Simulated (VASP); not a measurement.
# Ti3In (Pm-3m) in VASP: relaxation of cell and atoms with r2SCAN

Aim: the relaxation of cell and atoms of Ti3In with r2SCAN.

All numbers are computed with VASP 6.6.1; they aren't measurements. Logs are shortened: lines on timing, memory, paths and dates and some standing lists are left out, and cuts for length are marked.

## 1. The cell of the first run

The structure is cubic, space group Pm-3m (No. 221). The conventional cell has a = 4.156 Å, b = 4.156 Å, c = 4.156 Å, α = 90.00°, β = 90.00°, γ = 90.00°. Ti (site symmetry 4/mmm) has 8 Ti at 2.94 Å and 4 In at 2.94 Å within 3.9 Å. In (site symmetry m-3m) has 12 Ti at 2.94 Å within 3.9 Å.

## 2. Relaxation of cell and atoms, r2SCAN

Input file POSCAR:

```
Ti3In
1.0
    4.1562280000      0.0000000000      0.0000000000
    0.0000000000      4.1562280000      0.0000000000
    0.0000000000      0.0000000000      4.1562280000
Ti In
3 1
Direct
    0.0000000000      0.5000000000      0.5000000000
    0.5000000000      0.0000000000      0.5000000000
    0.5000000000      0.5000000000      0.0000000000
    0.0000000000      0.0000000000      0.0000000000
```

Input file INCAR.step1:

```
SYSTEM = Ti3In
ALGO = Normal
EDIFF = 1E-4
ENCUT = 600
GGA = PE
ISMEAR = -1
LASPH = .TRUE.
LCHARG = .FALSE.
LREAL = .FALSE.
LWAVE = .TRUE.
NELM = 100
PREC = Accurate
SIGMA = 0.1
```

Input file INCAR.step2:

```
SYSTEM = Ti3In
ALGO = Normal
EDIFF = 1E-7
EDIFFG = -0.03
ENCUT = 600
IBRION = 2
ISIF = 3
ISMEAR = -1
ISTART = 1
LASPH = .TRUE.
LCHARG = .FALSE.
LMIXTAU = .TRUE.
LREAL = .FALSE.
LWAVE = .FALSE.
METAGGA = R2SCAN
NELM = 100
NSW = 80
PREC = Accurate
SIGMA = 0.1
```

Input file KPOINTS:

```
k-points
0
G
  5 5 5
  0 0 0
```

Potentials or basis: VASP PAW PBE potentials, release 64 (Ti_sv, In_d).

Started as:

```console
$ cat potpaw_PBE.64/Ti_sv/POTCAR potpaw_PBE.64/In_d/POTCAR > POTCAR
$ cp INCAR.step1 INCAR
$ mpirun -np 1 vasp_std > vasp.out
$ cp INCAR.step2 INCAR
$ mpirun -np 1 vasp_std > vasp.out
```

OUTCAR:

```text
SYSTEM = Ti3In
   EDIFF = 1E-7
   EDIFFG = -0.03
   ENCUT = 600
   IBRION = 2
   ISIF = 3
   ISMEAR = -1
   ISTART = 1
   LASPH = .TRUE.
   LREAL = .FALSE.
   METAGGA = R2SCAN
   NELM = 100
   NSW = 80
   PREC = Accurate

 ion  position               nearest neighbor table
   1  0.000  0.500  0.500-   4 2.94   4 2.94   4 2.94   4 2.94
   2  0.500  0.000  0.500-   4 2.94   4 2.94   4 2.94   4 2.94
   3  0.500  0.500  0.000-   4 2.94   4 2.94   4 2.94   4 2.94
   4  0.000  0.000  0.000-   1 2.94   2 2.94   3 2.94   1 2.94   2 2.94   1 2.94   3 2.94   1 2.94
                             2 2.94   3 2.94   2 2.94   3 2.94

  LATTYP: Found a simple cubic cell.
 ALAT       =     4.1562280000

  Lattice vectors:

 A1 = (   4.1562280000,   0.0000000000,   0.0000000000)
 A2 = (   0.0000000000,   4.1562280000,   0.0000000000)
 A3 = (   0.0000000000,   0.0000000000,   4.1562280000)

Analysis of symmetry for initial positions (statically):
=====================================================================
 Subroutine PRICEL returns:
 Original cell was already a primitive cell.

 Routine SETGRP: Setting up the symmetry group for a
 simple cubic supercell.

 Subroutine GETGRP returns: Found 48 space group operations
 (whereof 48 operations were pure point group operations)
 out of a pool of 48 trial point group operations.

The static configuration has the point symmetry O_h .

Analysis of symmetry for dynamics (positions and initial velocities):
=====================================================================
 Subroutine PRICEL returns:
 Original cell was already a primitive cell.

 Routine SETGRP: Setting up the symmetry group for a
 simple cubic supercell.

 Subroutine GETGRP returns: Found 48 space group operations
 (whereof 48 operations were pure point group operations)
 out of a pool of 48 trial point group operations.

The dynamic configuration has the point symmetry O_h .

 Subroutine INISYM returns: Found 48 space group operations
 (whereof 48 operations are pure point group operations),
 and found     1 'primitive' translations

----------------------------------------------------------------------------------------

                                     Primitive cell

  volume of cell :      71.7956

  direct lattice vectors                    reciprocal lattice vectors
     4.156228000  0.000000000  0.000000000     0.240602777  0.000000000  0.000000000
     0.000000000  4.156228000  0.000000000     0.000000000  0.240602777  0.000000000
     0.000000000  0.000000000  4.156228000     0.000000000  0.000000000  0.240602777

  length of vectors
     4.156228000  4.156228000  4.156228000     0.240602777  0.240602777  0.240602777

  position of ions in fractional coordinates (direct lattice)
     0.000000000  0.500000000  0.500000000
     0.500000000  0.000000000  0.500000000
     0.500000000  0.500000000  0.000000000
     0.000000000  0.000000000  0.000000000

  ion indices of the primitive-cell ions
   primitive index   ion index
                 1           1
                 2           2
                 3           3
                 4           4

----------------------------------------------------------------------------------------

 KPOINTS: k-points

Automatic generation of k-mesh.
 Grid dimensions read from file:
 generate k-points for:    5    5    5

 Generating k-lattice:

  Cartesian coordinates                     Fractional coordinates (reciprocal lattice)
     0.048120555  0.000000000  0.000000000     0.200000000  0.000000000  0.000000000
     0.000000000  0.048120555  0.000000000     0.000000000  0.200000000  0.000000000
     0.000000000  0.000000000  0.048120555     0.000000000  0.000000000  0.200000000

  Length of vectors
     0.048120555  0.048120555  0.048120555

  Shift w.r.t. Gamma in fractional coordinates (k-lattice)
     0.000000000  0.000000000  0.000000000

 Subroutine IBZKPT returns following result:
 ===========================================

 Found     10 irreducible k-points:

 Following reciprocal coordinates:
            Coordinates               Weight
  0.000000  0.000000  0.000000      1.000000
  0.200000  0.000000  0.000000      6.000000
  0.400000  0.000000  0.000000      6.000000
  0.200000  0.200000  0.000000     12.000000
  0.400000  0.200000  0.000000     24.000000
  0.400000  0.400000  0.000000     12.000000
  0.200000  0.200000  0.200000      8.000000
  0.400000  0.200000  0.200000     24.000000
  0.400000  0.400000  0.200000     24.000000
  0.400000  0.400000  0.400000      8.000000
   k-points           NKPTS =     10   k-points in BZ     NKDIM =     10   number of bands    NBANDS=     29
   number of dos      NEDOS =    301   number of ions     NIONS =      4
   total plane-waves  NPLWV =  46656
   dimension x,y,z NGX =    36 NGY =   36 NGZ =   36
   dimension x,y,z NGXF=    72 NGYF=   72 NGZF=   72
   ions per type =               3   1
   NGX,Y,Z   is equivalent  to a cutoff of  14.40, 14.40, 14.40 a.u.
   NGXF,Y,Z  is equivalent  to a cutoff of  28.80, 28.80, 28.80 a.u.
 SYSTEM =  Ti3In
   PREC   = accura    normal or accurate (medium, high low for compatibility)
   ISTART =      1    job   : 0-new  1-cont  2-samecut
   ICHARG =      0    charge: 1-file 2-atom 10-const
   ISPIN  =      1    spin polarized calculation?
   LNONCOLLINEAR =      F non collinear calculations
   LSORBIT =      F    spin-orbit coupling
   LASPH  =      T    aspherical Exc in radial PAW
   ENCUT  =  600.0 eV  44.10 Ry    6.64 a.u.   8.30  8.30  8.30*2*pi/ulx,y,z
   NELM   =    100;   NELMIN=  2; NELMDL=  0     # of ELM steps
   EDIFF  = 0.1E-06   stopping-criterion for ELM
   LREAL  =      F    real-space projection
   EDIFFG = -.3E-01   stopping-criterion for IOM
   NSW    =     80    number of steps for IOM
   IBRION =      2    ionic relax: 0-MD 1-quasi-New 2-CG
   NFREE  =      1    steps in history (QN), initial steepest desc. (CG)
   ISIF   =      3    stress and relaxation
   ISYM   =      2    0-nonsym 1-usesym 2-fastsym
   POTIM  = 0.5000    time-step for ionic-motion
   TEBEG  =    0.0;   TEEND  =   0.0 temperature during run
   PSTRESS=    0.0 pullay stress
   NELECT =      49.0000    total number of electrons
   NUPDOWN=      -1.0000    fix difference up-down
   EMIN   =  10.00;   EMAX   =-10.00  energy-range for DOS
   EFERMI =   0.00;   METHOD = LEGACY
   ISMEAR =    -1;   SIGMA  =   0.10  broadening in eV -4-tet -1-fermi 0-gaus
   EFERMI_NEDOS =   21; number of points for ismear=-14 and -15
   IALGO  =     38    algorithm
   IMIX   =      4    mixing-type and parameters
     AMIX     =   0.40;   BMIX     =  1.00
     AMIX_MAG =   1.60;   BMIX_MAG =  1.00
  volume/ion in A,a.u.               =      17.95       121.13
  Fermi-wavevector in a.u.,A,eV,Ry     =   1.441366  2.723786 28.266578  2.077535
  Thomas-Fermi vector in A             =   2.560006
   LORBIT       =      0    0 simple, 1 ext, 2 COOP (PROOUT), +10 PAW based schemes
   METAGGA = R2SCAN    functional components
   LHFCALC =     F    Hartree Fock is set to
   AEXX    =    0.0000 exact exchange contribution
   IVDW    =     0    specifies the selected vdW correction
   LEPSILON=     F    determine dielectric tensor
   LRPA    =     F    only Hartree local field effects (RPA)
 conjugate gradient relaxation of ions
 non-spin polarized calculation
  energy-cutoff  :      600.00
  volume of cell :       71.80
 maximum number of plane-waves:      2425
 NGX is ok and might be reduce to    36
   NGX = 17   NGY = 17   NGZ = 17

--------------------------------------- Ionic step        1  -------------------------------------------

 number of electron      49.0000000 magnetization

 Free energy of the ion-electron system (eV)
  ---------------------------------------------------
  ext. energy  EPLUGINS =         0.00000000
  ---------------------------------------------------
  free energy    TOTEN  =       -62.18323381 eV

  energy without entropy =      -62.04781625  energy(sigma->0) =      -62.11552503

------------------------ aborting loop because EDIFF is reached ----------------------------------------

  FORCE on cell =-STRESS in cart. coord.  units (eV):
  Direction    XX          YY          ZZ          XY          YZ          ZX
  --------------------------------------------------------------------------------------
  -------------------------------------------------------------------------------------
  Total        0.1702697      0.1702697      0.1702697      0.0000000      0.0000000      0.0000000
  in kB        3.7997046      3.7997046      3.7997046      0.0000000      0.0000000      0.0000000
  external PRESSURE =       3.7997046 kB  Pullay stress =       0.0000000 kB

 VOLUME and BASIS-vectors are now :
 -----------------------------------------------------------------------------
  energy-cutoff  :      600.00
  volume of cell :       71.80
      direct lattice vectors                 reciprocal lattice vectors
     4.156228000  0.000000000  0.000000000     0.240602777  0.000000000  0.000000000
     0.000000000  4.156228000  0.000000000     0.000000000  0.240602777  0.000000000
     0.000000000  0.000000000  4.156228000     0.000000000  0.000000000  0.240602777

 POSITION                                       TOTAL-FORCE (eV/Angst)
 -----------------------------------------------------------------------------------
      0.00000      2.07811      2.07811         0.000000      0.000000      0.000000
      2.07811      0.00000      2.07811         0.000000      0.000000      0.000000
      2.07811      2.07811      0.00000         0.000000      0.000000      0.000000
      0.00000      0.00000      0.00000         0.000000      0.000000      0.000000
 -----------------------------------------------------------------------------------
    total drift:                                0.000000      0.000000      0.000000

  FREE ENERGIE OF THE ION-ELECTRON SYSTEM (eV)
  ---------------------------------------------------
  free  energy   TOTEN  =       -62.1832338100 eV
[... 17 lines left out ...]
 VOLUME and BASIS-vectors are now :
 -----------------------------------------------------------------------------
  energy-cutoff  :      600.00
  volume of cell :       72.24
      direct lattice vectors                 reciprocal lattice vectors
     4.164763086 -0.000000000  0.000000000     0.240109696 -0.000000000 -0.000000000
     0.000000000  4.164763086 -0.000000000     0.000000000  0.240109696 -0.000000000
     0.000000000  0.000000000  4.164763086    -0.000000000  0.000000000  0.240109696

 POSITION                                       TOTAL-FORCE (eV/Angst)
 -----------------------------------------------------------------------------------
      0.00000      2.08238      2.08238         0.000000      0.000000      0.000000
      2.08238     -0.00000      2.08238         0.000000      0.000000      0.000000
      2.08238      2.08238     -0.00000        -0.000000      0.000000      0.000000
      0.00000      0.00000      0.00000        -0.000000      0.000000      0.000000
 -----------------------------------------------------------------------------------
    total drift:                                0.000000      0.000000      0.000000

  FREE ENERGIE OF THE ION-ELECTRON SYSTEM (eV)
  ---------------------------------------------------
  free  energy   TOTEN  =       -62.1833309765 eV

  energy  without entropy=      -62.0465576585  energy(sigma->0) =      -62.11494432

--------------------------------------- Ionic step        3  -------------------------------------------

 number of electron      49.0000000 magnetization

 Free energy of the ion-electron system (eV)
  ---------------------------------------------------
  ext. energy  EPLUGINS =         0.00000000
  ---------------------------------------------------
  free energy    TOTEN  =       -62.18352336 eV

  energy without entropy =      -62.04735406  energy(sigma->0) =      -62.11543871

 E-fermi :   8.9295     XC(G=0): -12.4889

 val. band max:        8.8783246007   @ k =   0.2000   0.2000   0.0000
 cond. band min:       8.9431324241   @ k =   0.4000   0.4000   0.4000
 fundamental gap:      0.0648078234
 Fermi energy:         8.9294687369

 k-point     1 :       0.0000    0.0000    0.0000
  band No.  band energies     occupation
      1     -50.2387      2.00000
      2     -50.1273      2.00000
      3     -50.1273      2.00000
      4     -25.6129      2.00000
      5     -25.6129      2.00000
      6     -25.6129      2.00000
[... 21 lines left out ...]
     28      10.7645      0.00000
     29      10.7645      0.00000
[... 299 lines left out ...]
 VOLUME and BASIS-vectors are now :
 -----------------------------------------------------------------------------
  energy-cutoff  :      600.00
  volume of cell :       72.04
      direct lattice vectors                 reciprocal lattice vectors
     4.160952565 -0.000000000  0.000000000     0.240329584 -0.000000000 -0.000000000
     0.000000000  4.160952565 -0.000000000     0.000000000  0.240329584 -0.000000000
     0.000000000  0.000000000  4.160952565    -0.000000000  0.000000000  0.240329584

 POSITION                                       TOTAL-FORCE (eV/Angst)
 -----------------------------------------------------------------------------------
      0.00000      2.08048      2.08048         0.000000      0.000000      0.000000
      2.08048     -0.00000      2.08048         0.000000      0.000000      0.000000
      2.08048      2.08048     -0.00000        -0.000000      0.000000      0.000000
      0.00000      0.00000      0.00000        -0.000000      0.000000      0.000000
 -----------------------------------------------------------------------------------
    total drift:                                0.000000      0.000000      0.000000

  FREE ENERGIE OF THE ION-ELECTRON SYSTEM (eV)
  ---------------------------------------------------
  free  energy   TOTEN  =       -62.1835233603 eV

  energy  without entropy=      -62.0473540555  energy(sigma->0) =      -62.11543871

 reached required accuracy - stopping structural energy minimisation
```

Wall time 4.6 min (1 thread of Intel Xeon Platinum 8488C (Sapphire Rapids), shared host); peak memory 0.23 GiB.

Results:

- Free energy: -62.1835 eV
- Relaxed volume: 18.01 Å³/atom
- Relaxed cell: a = 4.161 Å, b = 4.161 Å, c = 4.161 Å, α = 90.00°, β = 90.00°, γ = 90.00°
- Space group after relaxing (to 0.1 Å): Pm-3m (No. 221)
- Energy gained by relaxing: 0.1 meV/atom
- Ionic steps: 3
- Pressure after relaxing: 0.0 GPa
- Band gap on the k mesh: zero (an odd number of electrons rules out a gap without spin polarisation)

The path:
```csv
step,energy change (eV),largest force (eV/Å),pressure (GPa),volume (Å³)
1,0.0000,0.0000,0.38,71.80
2,-0.0001,0.0000,-0.32,72.24
3,-0.0003,0.0000,0.00,72.04
```

Final structure:
```
Ti In
1.0
     4.16095    0.00000    0.00000
     0.00000    4.16095    0.00000
     0.00000    0.00000    4.16095
Ti In
3 1
Direct
  0.00000 0.50000 0.50000
  0.50000 0.00000 0.50000
  0.50000 0.50000 0.00000
  0.00000 0.00000 0.00000
```

Levels at points of the mesh, in eV from the Fermi level:
```csv
k point,band 22,band 23,band 24,band 25,band 26,band 27
"(0.00, 0.00, 0.00)",-1.00,-1.00,-1.00,0.63,0.63,0.63
```

Caveat: the PAW data sets were made with another functional, which shifts forces and pressure a little; spin-orbit coupling is left out, which moves the levels of the heavy elements.

The gap in the log of VASP goes by the Fermi energy; the results here count the filled bands.